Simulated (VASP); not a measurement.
**Cr (Chromium): the relaxed cell at several levels**

How close do the usual functionals, with and without dispersion, come to the cell of Cr (Chromium)? The levels: LDA, PBEsol, PBE, r2SCAN, PBE + D3(BJ), r2SCAN + rVV10, SCAN and revPBE + D3(BJ). LASPH is on for some levels and off for others; the table marks which. The start is a cell from a database of measured crystal structures.

Method: LDA, spin-polarised from a ferromagnetic start (one magnetic atom a cell); plane waves and PAW (Cr_pv), in the first sound run; inputs show where later runs differ, in VASP 6.6.1.

**1. Starting point**

Before any relaxation, the start is as follows. It takes space group Im-3m (No. 229, cubic). Conventional cell: a = 2.884 Å, b = 2.884 Å, c = 2.884 Å, α = 90.00°, β = 90.00°, γ = 90.00°. Nearest to Cr lie 8 Cr at 2.50 Å.

Structure file:

```
Cr
1.0
    -1.44195    1.44195    1.44195
     1.44195   -1.44195    1.44195
     1.44195    1.44195   -1.44195
Cr
1
Direct
  0.00000 0.00000 0.00000
```

**2. Relaxation with LDA**

Properties are meant for the cell that this level of theory prefers, so cell and atoms are relaxed first (ISIF = 3) until forces and stress are small; EDIFFG sets the threshold. LDA, the lowest rung, knows the local density alone.

The input, INCAR:

```
SYSTEM = Cr
PREC = Accurate
ENCUT = 520
EDIFF = 1E-06
NELM = 100
ISMEAR = -1
SIGMA = 0.05
LREAL = .FALSE.
ALGO = Normal
GGA = CA
NBANDS = 12
ISPIN = 2
MAGMOM = 3
LMAXMIX = 4
LORBIT = 11
LWAVE = .FALSE.
LCHARG = .FALSE.
KPAR = 2
IBRION = 2
NSW = 60
ISIF = 3
EDIFFG = -0.01
```

The input, POSCAR:

```
Cr
1.0
   -1.4419500000      1.4419500000      1.4419500000
    1.4419500000     -1.4419500000      1.4419500000
    1.4419500000      1.4419500000     -1.4419500000
Cr
1
Direct
    0.0000000000      0.0000000000      0.0000000000
```

The input, KPOINTS:

```
Automatic mesh
0
Gamma
11 11 11
0 0 0
```

The projector-augmented-wave data sets are Cr_pv (PBE family, release 64).

Launch:

```console
$ mpirun -np 2 vasp_std
```

What it wrote:

```text
[banner, memory and clock lines left out]
running    2 mpi-ranks, on    1 nodes
 distrk:  each k-point on    1 cores,    2 groups
 distr:  one band on    1 cores,    1 groups

 POSCAR found type information on POSCAR Cr
 POSCAR found :  1 types and       1 ions
|                                                                             |
|               ----> ADVICE to this user running VASP <----                  |
|                                                                             |
|     You enforced a specific xc type in the INCAR file but a different       |
|     [... a line on the potential file left out ...]
|     I HOPE YOU KNOW WHAT YOU ARE DOING!                                     |
|                                                                             |

 LDA part: xc-table for (Slater(with rela. corr.)+CA(PZ))
 , standard interpolation
 POSCAR, INCAR and KPOINTS ok, starting setup
 FFT: planning ... GRIDC
 FFT: planning ... GRID_SOFT
 FFT: planning ... GRID
 WAVECAR not read
 entering main loop
       N       E                     dE             d eps       ncg     rms          rms(c)
DAV:   1     0.820731272003E+02    0.82073E+02   -0.69136E+03  2736   0.114E+03
DAV:   2    -0.987026097644E+01   -0.91943E+02   -0.88393E+02  2748   0.297E+02
DAV:   3    -0.111503755236E+02   -0.12801E+01   -0.12608E+01  2988   0.419E+01
DAV:   4    -0.111569144850E+02   -0.65390E-02   -0.65384E-02  2904   0.302E+00
DAV:   5    -0.111569910681E+02   -0.76583E-04   -0.76582E-04  2908   0.301E-01    0.193E+01
DAV:   6    -0.105264973738E+02    0.63049E+00   -0.54619E+00  2804   0.378E+01    0.440E+00
DAV:   7    -0.105468224849E+02   -0.20325E-01   -0.13207E-01  2792   0.422E+00    0.225E+00
DAV:   8    -0.105454616304E+02    0.13609E-02   -0.52952E-03  2820   0.817E-01    0.945E-01
DAV:   9    -0.105391134519E+02    0.63482E-02   -0.29036E-03  2896   0.730E-01    0.162E-01
DAV:  10    -0.105394271064E+02   -0.31365E-03   -0.41812E-04  2820   0.174E-01    0.378E-02
DAV:  11    -0.105394414837E+02   -0.14377E-04   -0.12907E-05  2928   0.456E-02    0.152E-02
DAV:  12    -0.105394445516E+02   -0.30679E-05   -0.69249E-07  1896   0.102E-02    0.561E-03
DAV:  13    -0.105394447484E+02   -0.19672E-06   -0.65897E-08  1360   0.372E-03
   1 F= -.10539445E+02 E0= -.10534626E+02  d E =-.105394E+02  mag=    -0.0002
 curvature:   0.00 expect dE= 0.000E+00 dE for cont linesearch  0.000E+00
 trial: gam= 0.00000 g(F)=  0.102E-61 g(S)=  0.479E+00 ort = 0.000E+00 (trialstep = 0.100E+01)
 search vector abs. value=  0.479E+00
 bond charge predicted
       N       E                     dE             d eps       ncg     rms          rms(c)
DAV:   1    -0.225876536365E+02   -0.12048E+02   -0.16834E+02  2720   0.213E+02    0.451E+01
DAV:   2    -0.109779089347E+02    0.11610E+02   -0.19242E+01  2736   0.861E+01    0.970E+00
DAV:   3    -0.103962278130E+02    0.58168E+00   -0.67781E-01  2864   0.133E+01    0.746E+00
DAV:   4    -0.102713208070E+02    0.12491E+00   -0.10325E-01  2768   0.446E+00    0.138E+00
DAV:   5    -0.102682891857E+02    0.30316E-02   -0.65137E-03  2784   0.118E+00    0.265E-01
DAV:   6    -0.102676450766E+02    0.64411E-03   -0.12196E-03  2728   0.602E-01    0.166E-01
DAV:   7    -0.102675528532E+02    0.92223E-04   -0.19898E-04  2792   0.260E-01    0.821E-03
DAV:   8    -0.102675523050E+02    0.54816E-06   -0.10037E-06  2264   0.118E-02
   2 F= -.10267552E+02 E0= -.10262428E+02  d E =0.271892E+00  mag=    -0.0000
[...]
3 F= -.10632190E+02 E0= -.10627797E+02  d E =-.927455E-01  mag=     0.0000
[...]
4 F= -.10632583E+02 E0= -.10628209E+02  d E =-.931384E-01  mag=    -0.0000
[...]
5 F= -.10632571E+02 E0= -.10628204E+02  d E =-.931264E-01  mag=    -0.0000
[...]
6 F= -.10632549E+02 E0= -.10628170E+02  d E =0.224076E-04  mag=     0.0000
 trial-energy change:    0.000022  1 .order    0.000022   -0.000083    0.000127
 step:   0.3475(harm=  0.3475)  dis= 0.00000  next Energy=   -10.632588 (dE=-0.166E-04)
 bond charge predicted
       N       E                     dE             d eps       ncg     rms          rms(c)
DAV:   1    -0.106332958641E+02   -0.74697E-03   -0.10159E-02  2688   0.182E+00    0.238E-01
DAV:   2    -0.106326104961E+02    0.68537E-03   -0.16660E-03  2760   0.717E-01    0.409E-02
DAV:   3    -0.106325953445E+02    0.15152E-04   -0.91300E-06  2760   0.463E-02    0.230E-02
DAV:   4    -0.106325883986E+02    0.69459E-05   -0.52624E-06  2784   0.280E-02    0.207E-03
DAV:   5    -0.106325883381E+02    0.60495E-07   -0.83392E-08  1352   0.416E-03
   7 F= -.10632588E+02 E0= -.10628217E+02  d E =-.171981E-04  mag=    -0.0000
 curvature:  -0.17 expect dE=-0.343E-07 dE for cont linesearch -0.343E-07
 trial: gam= 0.00000 g(F)=  0.294E-61 g(S)=  0.197E-06 ort =-0.434E-05 (trialstep = 0.769E+00)
 search vector abs. value=  0.197E-06
 reached required accuracy - stopping structural energy minimisation
```

Wall time 37 s (2 MPI ranks of AMD EPYC 7R43, shared host); peak memory 0.22 GiB.

Lines that name or quote the potential files are left out of all logs, and their timing lines are given in words.

Parts of OUTCAR (step 2):

```text
ion  position               nearest neighbor table
   1  0.000  0.000  0.000-

  LATTYP: Found a body centered cubic cell.
 ALAT       =     2.8839000000

 Subroutine GETGRP returns: Found 48 space group operations
 (whereof 48 operations were pure point group operations)

The static configuration has the point symmetry O_h .

 Found     56 irreducible k-points:

   k-points           NKPTS =     56   k-points in BZ     NKDIM =     56   number of bands    NBANDS=     12

   dimension x,y,z NGX =    20 NGY =   20 NGZ =   20
   dimension x,y,z NGXF=    40 NGYF=   40 NGZF=   40

   ENCUT  =  520.0 eV  38.22 Ry    6.18 a.u.   4.64  4.64  4.64*2*pi/ulx,y,z

   NELECT =      12.0000    total number of electrons

 k-points in reciprocal lattice and weights: Automatic mesh
   0.00000000  0.00000000  0.00000000       0.001
   0.09090909  0.00000000  0.00000000       0.009
   0.18181818  0.00000000  0.00000000       0.009
   0.27272727  0.00000000  0.00000000       0.009
   0.36363636  0.00000000  0.00000000       0.009
   0.45454545  0.00000000  0.00000000       0.009
   0.09090909  0.09090909  0.00000000       0.018
   0.18181818  0.09090909 -0.00000000       0.036
   0.27272727  0.09090909  0.00000000       0.036
[...]
-0.45454545 -0.45454545  0.36363636       0.006
  -0.45454545  0.45454545  0.45454545       0.005

 average (electrostatic) potential at core
       1 -64.5925

 E-fermi :  11.4827

 spin component 1
 k-point     1 :       0.0000    0.0000    0.0000
  band No.  band energies     occupation
    ...
      3     -30.7178      1.00000
      4       3.5169      1.00000
      5      10.5099      1.00000
      6      10.5099      1.00000
      7      10.5099      1.00000
      8      12.6796      0.00000
      9      12.6796      0.00000
     10      18.5812      0.00000
     11      34.3480      0.00000
     12      34.3480      0.00000

 k-point     2 :       0.0909    0.0000    0.0000
  band No.  band energies     occupation
    ...
      3     -30.7185      1.00000
      4       3.8981      1.00000
      5      10.3585      1.00000
      6      10.4793      1.00000
      7      10.7774      1.00000
      8      12.5197      0.00000
      9      12.6909      0.00000
     10      18.5811      0.00000
     11      33.6177      0.00000
     12      34.2439      0.00000

 k-point     3 :       0.1818    0.0000    0.0000
  band No.  band energies     occupation
    ...
      2     -30.8233      1.00000
      3     -30.7206      1.00000
      4       4.9333      1.00000
      5       9.9695      1.00000
      6      10.3117      1.00000
      7      11.5320      0.27160
      8      12.3102      0.00000
      9      12.7361      0.00000
     10      18.5810      0.00000
     11      31.4946      0.00000
    ...

 k-point     4 :       0.2727    0.0000    0.0000
  band No.  band energies     occupation
    ...
      2     -30.9227      1.00000
      3     -30.7232      1.00000
      4       6.1818      1.00000
      5       9.4936      1.00000
      6      10.2358      1.00000
      7      12.3825      0.00000
      8      12.6210      0.00000
      9      12.8297      0.00000
     10      18.5810      0.00000
     11      28.3646      0.00000
    ...

 k-point     5 :       0.3636    0.0000    0.0000
  band No.  band energies     occupation
    ...
      2     -31.0130      1.00000
      3     -30.7258      1.00000
      4       6.7817      1.00000
      5       9.0848      1.00000
      6      11.1327      0.99909
      7      12.6175      0.00000
      8      12.9531      0.00000
      9      13.7599      0.00000
     10      18.5807      0.00000
     11      25.0495      0.00000
    ...

 k-point     6 :       0.4545    0.0000    0.0000
  band No.  band energies     occupation
      1     -31.8406      1.00000
      2     -31.0662      1.00000
      3     -30.7274      1.00000
      4       6.7780      1.00000
      5       8.8532      1.00000
      6      12.5101      0.00000
      7      12.8195      0.00000
      8      13.0455      0.00000
      9      14.5256      0.00000
     10      18.5801      0.00000
    ...

  Total       -0.0011670     -0.0011670     -0.0011670      0.0000000      0.0000000     -0.0000000
  in kB       -0.1721144     -0.1721144     -0.1721144      0.0000000      0.0000000     -0.0000000
  external PRESSURE =      -0.1721144 kB  Pullay stress =       0.0000000 kB

  energy-cutoff  :      520.00
  volume of cell :       10.86
      direct lattice vectors                 reciprocal lattice vectors
    -1.395192609  1.395192609  1.395192609     0.000000000  0.358373458  0.358373458
     1.395192609 -1.395192609  1.395192609     0.358373458  0.000000000  0.358373458
     1.395192609  1.395192609 -1.395192609     0.358373458  0.358373458  0.000000000

 POSITION                                       TOTAL-FORCE (eV/Angst)
 -----------------------------------------------------------------------------------
      0.00000      0.00000     -0.00000         0.000000     -0.000000      0.000000
 -----------------------------------------------------------------------------------
    total drift:                               -0.000000     -0.000000      0.000000

  FREE ENERGIE OF THE ION-ELECTRON SYSTEM (eV)
  ---------------------------------------------------
  free  energy   TOTEN  =       -10.6325883381 eV

  energy  without entropy=      -10.6238450167  energy(sigma->0) =      -10.62821668

 reached required accuracy - stopping structural energy minimisation

 total charge
# of ion       s       p       d       tot
------------------------------------------
    1        0.419   6.448   4.317  11.183

 magnetization (x)
# of ion       s       p       d       tot
------------------------------------------
    1        0.000  -0.000  -0.000  -0.000

[... 1 further part left out ...]
```

CONTCAR:

```
Cr
   1.00000000000000
    -1.3951926088549715    1.3951926088549715    1.3951926088549715
     1.3951926088549715   -1.3951926088549715    1.3951926088549715
     1.3951926088549715    1.3951926088549715   -1.3951926088549715
  Cr
     1
Direct
     0.0000000000000000    0.0000000000000000    0.0000000000000000
```

The moments of the start collapse, so the state is non-magnetic; other starts or orders were not tried. The k-mesh is coarse for a metal. The PAW data sets were made with PBE, though LDA sets exist; this is a small mismatch. After so large a change of volume the plane waves of the start cell no longer fit, so the final stress carries a basis-set error. The run keeps the 48 symmetry operations of its start, so it cannot find a distortion of lower symmetry.

The steps of the relaxation:

```csv
step,energy less that of the first step (eV),largest force (eV/Å),pressure (GPa),volume (Å³)
1,0.0000,0.0000,-24.30,11.99
2,0.2719,0.0000,76.72,9.10
3,-0.0927,0.0000,-2.05,10.93
4,-0.0931,0.0000,-0.26,10.87
5,-0.0931,0.0000,0.38,10.85
6,-0.0931,0.0000,-0.57,10.88
7,-0.0931,0.0000,-0.02,10.86
```

```csv
"conventional cell, symmetrised",before,after,change
a (Å),2.884,2.790,-3.2 %
b (Å),2.884,2.790,-3.2 %
c (Å),2.884,2.790,-3.2 %
volume (Å³/atom),11.99,10.86,-9.4 %
```

The relaxed structure:

```xyz
1
Lattice="-1.3952 1.3952 1.3952 1.3952 -1.3952 1.3952 1.3952 1.3952 -1.3952" Properties=species:S:1:pos:R:3 pbc="T T T"
Cr    0.0000    0.0000    0.0000
```

Numbers from this step:

```yaml
electrons: 12
bands: 12
irreducible_k_points: 56
symmetry_operations: 48
free_energy_toten: -10.63 eV
energy_at_zero_smearing: -10.63 eV
fermi_energy: 11.48 eV
pressure: -0.01721 GPa
metallic: yes
scf_cycles_over_all_ionic_steps: 49
```

The spin moment in the PAW sphere vanishes on all atoms.

It ends with forces that vanish by symmetry and a pressure of -0.02 GPa. The volume lies -9.4 % from that of the database's start, which holds the thermal and zero-point expansion of its experiment. LDA is known to overbind. The conventional cell has a = 2.790 Å.

(Continued in part 2 of 3.)

[Lines on the potential files, build, host, timing and source positions are cut from VASP's logs without a mark.]

[Logs are printed without paths, hosts, clocks, repeated set-up lines and the standing remarks that a program may print on its own settings, such as how far it seeks lower states.]

[Hosts, paths, dates, database ids (printed as entryN), source tags and the programs' standing remarks are cut or masked in the printed files.]

[A measured line is paired with the nearest computed mode of its activity, which favours agreement.]

[In band tables of VASP the shares of atoms and orbitals are scaled to a sum of 1 inside the atoms' spheres.]
